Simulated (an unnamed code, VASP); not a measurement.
## Cross-check of ZnS between VASP and the unnamed code

Wanted: the spread between two codes on one cell, functional and k mesh. Of the first pair: The structure shown is the start of the unnamed-code relaxation below; VASP solves that cell, so the two are compared at the walk's first step.

Calculated with the unnamed code; plane waves, with VASP 6.6.1 beside it; PBE.

**1. Starting point**

Symmetry: R3m, No. 160, trigonal system. The conventional cell has a = 3.695 Å, b = 3.695 Å, c = 9.604 Å, α = 90.00°, β = 90.00°, γ = 120.00°. S has 4 Zn at 2.30 to 2.34 Å nearest. Zn has 4 S at 2.30 to 2.34 Å nearest. Farther neighbours and most contacts between anions are not listed.

As a file:

```cif
data_structure
_symmetry_space_group_name_H-M 'R3m:H'
_symmetry_Int_Tables_number 160
_cell_length_a 3.6953
_cell_length_b 3.6953
_cell_length_c 9.6045
_cell_angle_alpha 90.000
_cell_angle_beta 90.000
_cell_angle_gamma 120.000
_cell_volume 113.58
loop_
_atom_site_label
_atom_site_type_symbol
_atom_site_symmetry_multiplicity
_atom_site_Wyckoff_symbol
_atom_site_fract_x
_atom_site_fract_y
_atom_site_fract_z
_atom_site_occupancy
S1 S 3 a 0.00000 0.00000 0.00297 1
Zn1 Zn 3 a 0.00000 0.00000 0.24703 1
```

**2. The unnamed code: relaxation, PBE**

The unnamed code runs on its PAW soft_1 files.

The two programs are compared at the cell with which this relaxation starts, whose forces are those of its first step.

Contents of input.yaml:

```yaml
crystal:
  lattice:
    - [0.1064095073, 2.7193671314, 2.7193671314]
    - [2.7193671314, 0.1064095073, 2.7193671314]
    - [2.7193671314, 2.7193671314, 0.1064095073]
  atoms:
    - { symbol: S, position: [-0.00297259, -0.00297259, -0.00297259] }
    - { symbol: Zn, position: [0.75297259, 0.75297259, 0.75297259] }
  conventional_axes: [[-1, 1, 0], [0, -1, 1], [1, 1, 1]]
kpoints:
  mp_grid: { grid: [12, 12, 12] }
hamiltonian:
  xc: pbe
  pseudopotentials: { kind: paw, paw: { folder: soft_1 } }
scf:
  occupations: { method: fixed }
output:
  forces: true
  stress: true
  eigenvalues: true
relax:
  adjacent_minimum: "off"
  f_tol: 0.001
  max_steps: 60
  cell: { stress_tol: 0.01, fix: [a, b, gamma] }
```

On the command line:

```bash
dft run input.yaml --threads 4 --pin off --max-ram 10240MiB --backend cpu --events-out ev --progress --plain --runs-dir out
```

Numbers of over 12 decimals in the logs are rounded to 6 here.

What it wrote:

```text
Engine: dft, aarch64-unknown-linux-gnu
Pseudopotentials: kind: paw
Pseudopotential: S, paw, valence charge 6, recommended cutoff 420 eV (normal), soft_1/S.paw
Pseudopotential: Zn, paw, valence charge 12, recommended cutoff 420 eV (normal), soft_1/Zn.paw
Functional definition: PBE
  parameter kappa = 0.804
  parameter beta = 0.066725
  exchange = pbe_x(kappa = kappa, mu = beta*pi^2/3)
  correlation = pbe_c(beta = beta)
Crystal: 2 atoms, lattice volume = 37.860 Å³
Basis set: ecut = 420 eV, 749 PW (Γ), exchange–correlation on 54×54×54 points (8 copies of the dense FFT grid, shifted against one another)
Bands: 13, of which v1, the nominal top of the filled ones, is band 9 counted from 1 (8 counted from 0)
Symmetry: 6 space group operations
Space group: R3m (ITA 160), of the structure as read, at distance tolerance 3.4e-5 Å
k-points: 189 of 1728 (time reversal used)
Non-local potential: S, projectors of the file, l = 0: 2, l = 1: 2, l = 2: 1
Non-local potential: Zn, projectors of the file, l = 0: 2, l = 1: 2, l = 2: 3, l = 3: 1
PAW form: soft (Blöchl's): semilocal exchange-correlation on the pseudo side does not see the compensation charge
PAW one-centre angular grid: S, 110 points (default); XC on 64 Gauss nodes
PAW one-centre angular grid: Zn, 590 points (default); XC on 64 Gauss nodes
Initial density: superposition of atomic densities (chi_scale 0.1, normalization cell, long waves kept (reshape's long-wave potential 0.00 eV rms))
Initial wavefunctions: pseudopotential atomic-orbital guess
Functional: x = pbe(κ = 0.804, μ = 0.219515), c = pbe(β = 0.066725)
SCF iter   1: F=—  HF=-4222.769730 eV  |F-HF|=—  |Δ(HF+E_count)|=         —  Δρ=4.15e-2  dr2=4.16e-1  ethr=3.10e-3  ⟨swp⟩=5.1  Hψ=14764  notcnv=0  defer=368
preconditioner: auto → none  [insulator: Δε(μ)=2.319 eV  Ē_g=12.727 eV  n_scr=14 (ndim 8)  ℏωp=25.6 eV  f_vac=0.000  ε∞_Penn≈5.0]
SCF iter   2: F=—  HF=-4222.681693 eV  |F-HF|=—  |Δ(HF+E_count)|=   8.80e-2  Δρ=1.48e-2  dr2=4.50e-2  ethr=2.31e-3  ⟨swp⟩=2.2  Hψ=5770  notcnv=0  defer=367
SCF iter   3: F=—  HF=-4222.675366 eV  |F-HF|=—  |Δ(HF+E_count)|=   6.33e-3  Δρ=1.06e-2  dr2=2.10e-2  ethr=2.50e-4  ⟨swp⟩=2.0  Hψ=4350  notcnv=0  defer=375
SCF iter   4: F=—  HF=-4222.671649 eV  |F-HF|=—  |Δ(HF+E_count)|=   3.72e-3  Δρ=2.64e-3  dr2=1.79e-3  ethr=1.16e-4  ⟨swp⟩=2.0  Hψ=5862  notcnv=0  defer=375
SCF iter   5: F=—  HF=-4222.671588 eV  |F-HF|=—  |Δ(HF+E_count)|=   6.10e-5  Δρ=6.51e-4  dr2=9.10e-5  ethr=9.92e-6  ⟨swp⟩=2.1  Hψ=4212  notcnv=0  defer=375
SCF iter   6: F=—  HF=-4222.671627 eV  |F-HF|=—  |Δ(HF+E_count)|=   3.85e-5  Δρ=1.34e-4  dr2=3.50e-6  ethr=5.05e-7  ⟨swp⟩=2.7  Hψ=4297  notcnv=0  defer=201
SCF iter   7: F=-4222.671627 eV  HF=-4222.671627 eV  |F-HF|=6.81e-9  |Δ(HF+E_count)|=   1.92e-7  Δρ=2.27e-5  dr2=9.78e-8  ethr=5.56e-10  ⟨swp⟩=7.6  Hψ=18704  notcnv=0
SCF 1 converged in 7 iterations: F = -4222.671627 eV  dr2 = 9.78e-8
  greatest PAW one-centre occupation: 0.983 electrons in one spin orbital (limit 2), on the Zn atom at site 1 (counted from 0), in its partial waves of l = 2
relax step   1: F+E_penalty+E_count = -4222.67162665 eV  Δ(F+E_penalty+E_count) = +0.000e0 eV  max|allowed force component| = 5.569e-2 eV/Å  Δτ_max = 0.0000 Å  P = +5.034 GPa  Ω = 37.860 Å³  fix = [a, b, gamma]  reactions: a +7.224, b +7.224 GPa  (7 SCF iters, dr2 threshold 1.00e-7 eV, accepted)
[...]
relax step   2: F+E_penalty+E_count = -4222.67262625 eV  Δ(F+E_penalty+E_count) = -9.996e-4 eV  max|allowed force component| = 3.731e-2 eV/Å  Δτ_max = 0.0043 Å  P = +4.637 GPa  Ω = 38.011 Å³  energy of the carried Pulay correction = -7.586e-5 eV  fix = [a, b, gamma]  reactions: a +6.885, b +6.885 GPa  (4 SCF iters, dr2 threshold 2.00e-7 eV, accepted)
[...]
relax step   3: F+E_penalty+E_count = -4222.67301981 eV  Δ(F+E_penalty+E_count) = -3.936e-4 eV  max|allowed force component| = 3.022e-3 eV/Å  Δτ_max = 0.0059 Å  P = +4.340 GPa  Ω = 38.112 Å³  energy of the carried Pulay correction = -1.259e-4 eV  fix = [a, b, gamma]  reactions: a +6.539, b +6.539 GPa  (5 SCF iters, dr2 threshold 8.70e-8 eV, accepted)
[...]
relax step   4: F+E_penalty+E_count = -4222.67302787 eV  Δ(F+E_penalty+E_count) = -8.063e-6 eV  max|allowed force component| = 9.634e-5 eV/Å  Δτ_max = 0.0003 Å  P = +4.357 GPa  Ω = 38.103 Å³  energy of the carried Pulay correction = -1.213e-4 eV  fix = [a, b, gamma]  reactions: a +6.536, b +6.536 GPa  (4 SCF iters, dr2 threshold 8.73e-9 eV, accepted)
[...]
relax step   5: F+E_penalty+E_count = -4222.67315136 eV  Δ(F+E_penalty+E_count) = -1.235e-4 eV  max|allowed force component| = 7.652e-5 eV/Å  Δτ_max = 0.0000 Å  P = +4.357 GPa  Ω = 38.103 Å³  fix = [a, b, gamma]  reactions: a +6.536, b +6.536 GPa  stress off target by 5.23e-4 GPa on what of the cell is left free  SCF on the basis re-selected at this cell (its energy is not comparable with the rows above)  (7 SCF iters)
basis re-selected at this cell: Δ(F+E_penalty+E_count) = -1.235e-4 eV, ΔP = -0.000 GPa vs the last step (what re-selecting the basis moved, of the pressure what is left beyond the Pulay correction that the steps carried, after the strain that the cell walked since its last selection, with what the two solves' SCF thresholds leave and, on support functions, any second-order correction that the steps lacked; it is no m [...]
SCF converged after 7 iterations
Free energy (F): -4222.673151 eV
Harris-Foulkes:  -4222.673151 eV  (|F-HF|=1.82e-12)
Internal energy: -4222.673151 eV  (E = F + TS)
E sigma→0 (E₀):  -4222.673151 eV
Fermi energy:    6.369177 eV
--- Per-component energies (eV) ---
  E_band       = 10.988674
  E_kinetic    = 254.357466
  E_local      = -2243.849869  (includes V_loc(G=0)·N_el)
  E_nonlocal   = 854.579629
  E_hartree    = 855.050586
  E_xc         = -167.848422
  E_vxc        = -134.397551  (∫ρ·V_xc dr)
  E_paw        = -2506.377216  (= ΣΔE_a)
  E_vpaw       = -429.801923  (= ΣTr[D̂ρ^β])
  E_aug_tail   = -0.000255  (compensation charges beyond the density's cutoff)
  E_ewald      = -1268.585070
  E_smearing   = -0.000000  (= −TS)
  E_closure    = 0.000000  (closes the sum)
  Σ components = -4222.673151   (vs F -4222.673151, Δ=0.00e0)
--- Forces (eV/Å), atoms counted from 1 ---
  atom   1  S      0.00007653     0.00007653     0.00007653
  atom   2  Zn    -0.00007650    -0.00007650    -0.00007650
  max |Σ_I F_I| component: 2.13e-8 eV/Å
--- Stress (GPa, compression-positive) ---
        4.356926      -2.178724      -2.178724
       -2.178724       4.356926      -2.178724
       -2.178724      -2.178724       4.356926
  P = ⅓ Tr σ = 4.3569 GPa (43.569 kbar)
--- Band table (eV; the first three rows and the last of 189) ---
  k-point 0: bands = [... 5 lower, 0.2906, 5.9459, 6.3692, 6.3692, 8.3786, 12.1466, 12.8970, 12.8970]
  k-point 1: bands = [... 5 lower, 0.2903, 5.6681, 5.9806, 6.2935, 8.8152, 12.3268, 12.7735, 13.0118]
  k-point 2: bands = [... 5 lower, 0.2916, 4.6014, 5.7377, 6.0990, 9.4030, 12.6000, 12.8837, 13.2487]
  k-point 188: bands = [... 5 lower, 0.3775, 0.5995, 5.5546, 5.5546, 10.1465, 13.5141, 13.5141, 15.0005]
--- Relaxed structure (4 steps of the walk, 4 accepted, 1 SCFs on fresh bases) ---
  F+E_penalty+E_count = -4222.67315136 eV   max|allowed force component| = 7.652e-5 eV/Å   (the final SCF, on the basis selected at the relaxed cell)
  cell:  # Å, volume = 38.1027 Å³
    - [0.118269, 2.731227, 2.731227]
    - [2.731227, 0.118269, 2.731227]
    - [2.731227, 2.731227, 0.118269]
  atoms:
    - { symbol: S, position: [-0.00407266, -0.00407266, -0.00407266] }
    - { symbol: Zn, position: [0.754073, 0.754073, 0.754073] }
```

Elapsed: 16 s, on 4 threads of Arm Neoverse V1, shared host; peak memory 0.44 GiB.

In the SCF lines HF is the Harris–Foulkes energy and dr2 the Hartree energy of the density residual, in eV; the loop may stop once dr2 is under the threshold and the program's other checks hold. Hψ counts applications of the Hamiltonian.

**3. VASP: single point, PBE, start cell, pair 1**

The same cell, functional and mesh now go to VASP, with its own data sets.

Lines of VASP's logs that name or quote its potential files are left out.

Contents of INCAR:

```
SYSTEM = ZnS
PREC = Accurate
ENCUT = 400
EDIFF = 1E-06
NELM = 120
ISMEAR = 0
SIGMA = 0.01
LREAL = .FALSE.
ALGO = Normal
GGA = PE
NBANDS = 15
LORBIT = 11
LWAVE = .FALSE.
LCHARG = .FALSE.
ISIF = 2
LASPH = .TRUE.
GGA_COMPAT = .FALSE.
EFERMI = MIDGAP
KPAR = 2
```

Contents of POSCAR:

```
ZnS
1.0
    0.1064100000      2.7193670000      2.7193670000
    2.7193670000      0.1064100000      2.7193670000
    2.7193670000      2.7193670000      0.1064100000
S Zn
1 1
Direct
    0.9970274893      0.9970274893      0.9970274893
    0.7529725107      0.7529725107      0.7529725107
```

Contents of KPOINTS:

```
Automatic mesh
0
Gamma
12 12 12
0 0 0
```

Potentials, in the order of the species: S and Zn (PBE family, release 64).

On the command line:

```bash
mpirun -np 2 vasp_std
```

What it wrote:

```text
[banner, memory and clock lines left out]
running    2 mpi-ranks, on    1 nodes
 distrk:  each k-point on    1 cores,    2 groups
 distr:  one band on    1 cores,    1 groups

 POSCAR found type information on POSCAR S Zn
 POSCAR found :  2 types and       2 ions
 LDA part: xc-table for (Slater+PW92), standard interpolation
 POSCAR, INCAR and KPOINTS ok, starting setup
 FFT: planning ... GRIDC
 FFT: planning ... GRID_SOFT
 FFT: planning ... GRID
 WAVECAR not read
 entering main loop
       N       E                     dE             d eps       ncg     rms          rms(c)
DAV:   1     0.738573505972E+02    0.73857E+02   -0.74389E+03  5678   0.120E+03
DAV:   2    -0.274529430060E+01   -0.76603E+02   -0.72290E+02  6461   0.237E+02
DAV:   3    -0.717740707355E+01   -0.44321E+01   -0.44137E+01  7014   0.575E+01
DAV:   4    -0.721998351584E+01   -0.42576E-01   -0.42565E-01  6867   0.590E+00
DAV:   5    -0.722047170265E+01   -0.48819E-03   -0.48817E-03  7147   0.602E-01    0.743E+00
DAV:   6    -0.680615910537E+01    0.41431E+00   -0.79799E-01  8619   0.327E+01    0.572E+00
DAV:   7    -0.678423598038E+01    0.21923E-01   -0.28859E-01  6699   0.509E+00    0.289E+00
DAV:   8    -0.678349508144E+01    0.74090E-03   -0.60208E-03  7112   0.104E+00    0.781E-01
DAV:   9    -0.678366783764E+01   -0.17276E-03   -0.14283E-03  6874   0.302E-01    0.876E-02
DAV:  10    -0.678381360401E+01   -0.14577E-03   -0.19153E-04  6737   0.107E-01    0.299E-02
DAV:  11    -0.678381855405E+01   -0.49500E-05   -0.30089E-05  6832   0.449E-02    0.740E-03
DAV:  12    -0.678381944956E+01   -0.89552E-06   -0.37591E-06  6685   0.131E-02
   1 F= -.67838194E+01 E0= -.67838194E+01  d E =0.000000E+00
```

Hardware: 2 MPI ranks of Intel Xeon Platinum 8488C (Sapphire Rapids), shared host.

OUTCAR, selected parts (step 3):

```text
ion  position               nearest neighbor table
   1  0.997  0.997  0.997-   2 2.30   2 2.30   2 2.30   2 2.34
   2  0.753  0.753  0.753-   1 2.30   1 2.30   1 2.30   1 2.34

  LATTYP: Found a trigonal (rhomboedric) cell.
 ALAT       =     3.8472375608
 COS(alpha) =     0.5387179900

 Subroutine GETGRP returns: Found  6 space group operations
 (whereof  6 operations were pure point group operations)

The static configuration has the point symmetry C_3v.

 Found    189 irreducible k-points:

   k-points           NKPTS =    189   k-points in BZ     NKDIM =    189   number of bands    NBANDS=     15

   dimension x,y,z NGX =    28 NGY =   28 NGZ =   28
   dimension x,y,z NGXF=    56 NGYF=   56 NGZF=   56

   ENCUT  =  400.0 eV  29.40 Ry    5.42 a.u.   6.27  6.27  6.27*2*pi/ulx,y,z

   NELECT =      18.0000    total number of electrons

 k-points in reciprocal lattice and weights: Automatic mesh
   0.00000000  0.00000000  0.00000000       0.001
   0.08333333  0.00000000 -0.00000000       0.003
   0.16666667  0.00000000 -0.00000000       0.003
   0.25000000  0.00000000  0.00000000       0.003
   0.33333333  0.00000000 -0.00000000       0.003
   0.41666667  0.00000000 -0.00000000       0.003
   0.50000000  0.00000000  0.00000000       0.002
   0.08333333  0.08333333 -0.00000000       0.003
   0.16666667  0.08333333 -0.00000000       0.007
[...]
-0.41666667  0.50000000  0.41666667       0.003
   0.50000000  0.50000000  0.50000000       0.001

 average (electrostatic) potential at core
       1 -88.2692       2 -35.9687

 E-fermi :   3.6649

 k-point     1 :       0.0000    0.0000    0.0000
  band No.  band energies     occupation
    ...
      5      -3.4605      2.00000
      6      -3.4605      2.00000
      7       2.2617      2.00000
      8       2.6190      2.00000
      9       2.6190      2.00000
     10       4.7108      0.00000
     11       8.4486      0.00000
     12       9.1605      0.00000
     13       9.1605      0.00000
     14      14.3320      0.00000
    ...

 k-point     2 :       0.0833    0.0000   -0.0000
  band No.  band energies     occupation
    ...
      5      -3.4625      2.00000
      6      -3.4609      2.00000
      7       1.9458      2.00000
      8       2.2662      2.00000
      9       2.5410      2.00000
     10       5.1484      0.00000
     11       8.6264      0.00000
     12       9.0445      0.00000
     13       9.2821      0.00000
     14      13.8832      0.00000
    ...

 k-point     3 :       0.1667    0.0000   -0.0000
  band No.  band energies     occupation
    ...
      5      -3.4665      2.00000
      6      -3.4601      2.00000
      7       0.8516      2.00000
      8       2.0410      2.00000
      9       2.3408      2.00000
     10       5.7361      0.00000
     11       8.9183      0.00000
     12       9.1509      0.00000
     13       9.5393      0.00000
     14      13.2895      0.00000
    ...

  Total        1.1693562      1.1693562      1.1693562     -0.5165634     -0.5165634     -0.5165634
  in kB       49.4857386     49.4857386     49.4857386    -21.8603366    -21.8603366    -21.8603366
  external PRESSURE =      49.4857386 kB  Pullay stress =       0.0000000 kB

  energy-cutoff  :      400.00
  volume of cell :       37.86
      direct lattice vectors                 reciprocal lattice vectors
     0.106410000  2.719367000  2.719367000    -0.195026126  0.187682047  0.187682047
     2.719367000  0.106410000  2.719367000     0.187682047 -0.195026126  0.187682047
     2.719367000  2.719367000  0.106410000     0.187682047  0.187682047 -0.195026126

 POSITION                                       TOTAL-FORCE (eV/Angst)
 -----------------------------------------------------------------------------------
      5.52866      5.52866      5.52866        -0.056536     -0.056536     -0.056536
      4.17534      4.17534      4.17534         0.056536      0.056536      0.056536
 -----------------------------------------------------------------------------------
    total drift:                                0.000389      0.000389      0.000390

  FREE ENERGIE OF THE ION-ELECTRON SYSTEM (eV)
  ---------------------------------------------------
  free  energy   TOTEN  =        -6.7838194496 eV

  energy  without entropy=       -6.7838194496  energy(sigma->0) =       -6.78381945

 total charge
# of ion       s       p       d       tot
------------------------------------------
    1        1.314   2.456   0.000   3.770
    2        0.531   0.510   9.804  10.845
--------------------------------------------------
tot          1.845   2.966   9.804  14.615

[... 3 further parts left out ...]
```

The run ends at a pressure of 4.95 GPa, with forces up to 0.098 eV/Å.

**4. Differences**

Known differences besides the potentials themselves: fixed occupations in the unnamed code, narrow Gaussian smearing in VASP; the cutoff is 420 eV in the unnamed code and 400 eV in VASP. Total energies have different zeros and are not compared.

Forces (eV/Å; atoms numbered as in POSCAR):

```
atom         unnamed x, y, z            VASP x, y, z
  S1  -0.056, -0.056, -0.056  -0.057, -0.057, -0.057
 Zn2     0.056, 0.056, 0.056     0.057, 0.057, 0.057
```

The forces differ by 0.8 meV/Å r.m.s., which is 1.5 % of the r.m.s. force of 0.057 eV/Å (both taken over all components).

**5. The unnamed code: relaxation, PBE**

This run makes the geometry at which the two programs are then compared. The cell compared in this pair holds 38.10 Å³, against 37.86 Å³ for the pair before.

The structure compared here is the end of the unnamed-code relaxation.

This is the run of step 2 again, met here at its other cell.

**6. VASP: single point, PBE, cell relaxed in part, pair 2**

The same cell, functional and mesh now go to VASP, with its own data sets.

Edit INCAR of step 3 so:

```diff
@@ -2,3 +2,3 @@
 PREC = Accurate
-ENCUT = 400
+ENCUT = 500
 EDIFF = 1E-06
```

Contents of POSCAR:

```
ZnS
1.0
    0.1182692258      2.7312268499      2.7312268499
    2.7312268499      0.1182692258      2.7312268499
    2.7312268499      2.7312268499      0.1182692258
S Zn
1 1
Direct
    0.9959273360      0.9959273360      0.9959273360
    0.7540726640      0.7540726640      0.7540726640
```

KPOINTS is that of step 3.

On the command line:

```bash
mpirun -np 2 vasp_std
```

What it wrote:

```text
[... set-up lines as in an earlier step ...]
 entering main loop
       N       E                     dE             d eps       ncg     rms          rms(c)
DAV:   1     0.811216862758E+02    0.81122E+02   -0.84847E+03  5670   0.140E+03
DAV:   2    -0.207957131844E+01   -0.83201E+02   -0.77976E+02  6384   0.262E+02
DAV:   3    -0.717285258730E+01   -0.50933E+01   -0.50682E+01  7168   0.623E+01
DAV:   4    -0.722417183059E+01   -0.51319E-01   -0.51304E-01  6881   0.658E+00
[...]
DAV:  10    -0.678696030308E+01   -0.14821E-03   -0.19043E-04  6806   0.107E-01    0.302E-02
DAV:  11    -0.678696384206E+01   -0.35390E-05   -0.28198E-05  6853   0.430E-02    0.804E-03
DAV:  12    -0.678696469625E+01   -0.85420E-06   -0.35594E-06  6678   0.133E-02
   1 F= -.67869647E+01 E0= -.67869647E+01  d E =0.000000E+00
```

From OUTCAR (step 6):

```text
  Total        1.0756698      1.0756698      1.0756698     -0.5161832     -0.5161832     -0.5161832
  in kB       45.2308097     45.2308097     45.2308097    -21.7049740    -21.7049740    -21.7049740
  external PRESSURE =      45.2308097 kB  Pullay stress =       0.0000000 kB

 POSITION                                       TOTAL-FORCE (eV/Angst)
 -----------------------------------------------------------------------------------
      5.55799      5.55799      5.55799        -0.000654     -0.000654     -0.000654
      4.20827      4.20827      4.20827         0.000654      0.000654      0.000654
 -----------------------------------------------------------------------------------
    total drift:                                0.000303      0.000303      0.000305

  FREE ENERGIE OF THE ION-ELECTRON SYSTEM (eV)
  ---------------------------------------------------
  free  energy   TOTEN  =        -6.7869646963 eV

  energy  without entropy=       -6.7869646963  energy(sigma->0) =       -6.78696470

[... 1 part as in an earlier step ...]

[... 2 further parts left out ...]
[key lines of the parts left out:]
E-fermi :   3.5862
```

The run ends at a pressure of 4.52 GPa, with forces up to 0.0011 eV/Å.

(Part 1 of 2 ends here.)

[Lines on the potential files, build, host, timing and source positions are cut from VASP's logs without a mark.]

[Logs are printed without paths, hosts, clocks, repeated set-up lines and the standing remarks that a program may print on its own settings, such as how far it seeks lower states.]

[Hosts, paths, dates, database ids (printed as entryN), source tags and the programs' standing remarks are cut or masked in the printed files.]

[VASP runs that did not converge can be left out without a line of their own.]
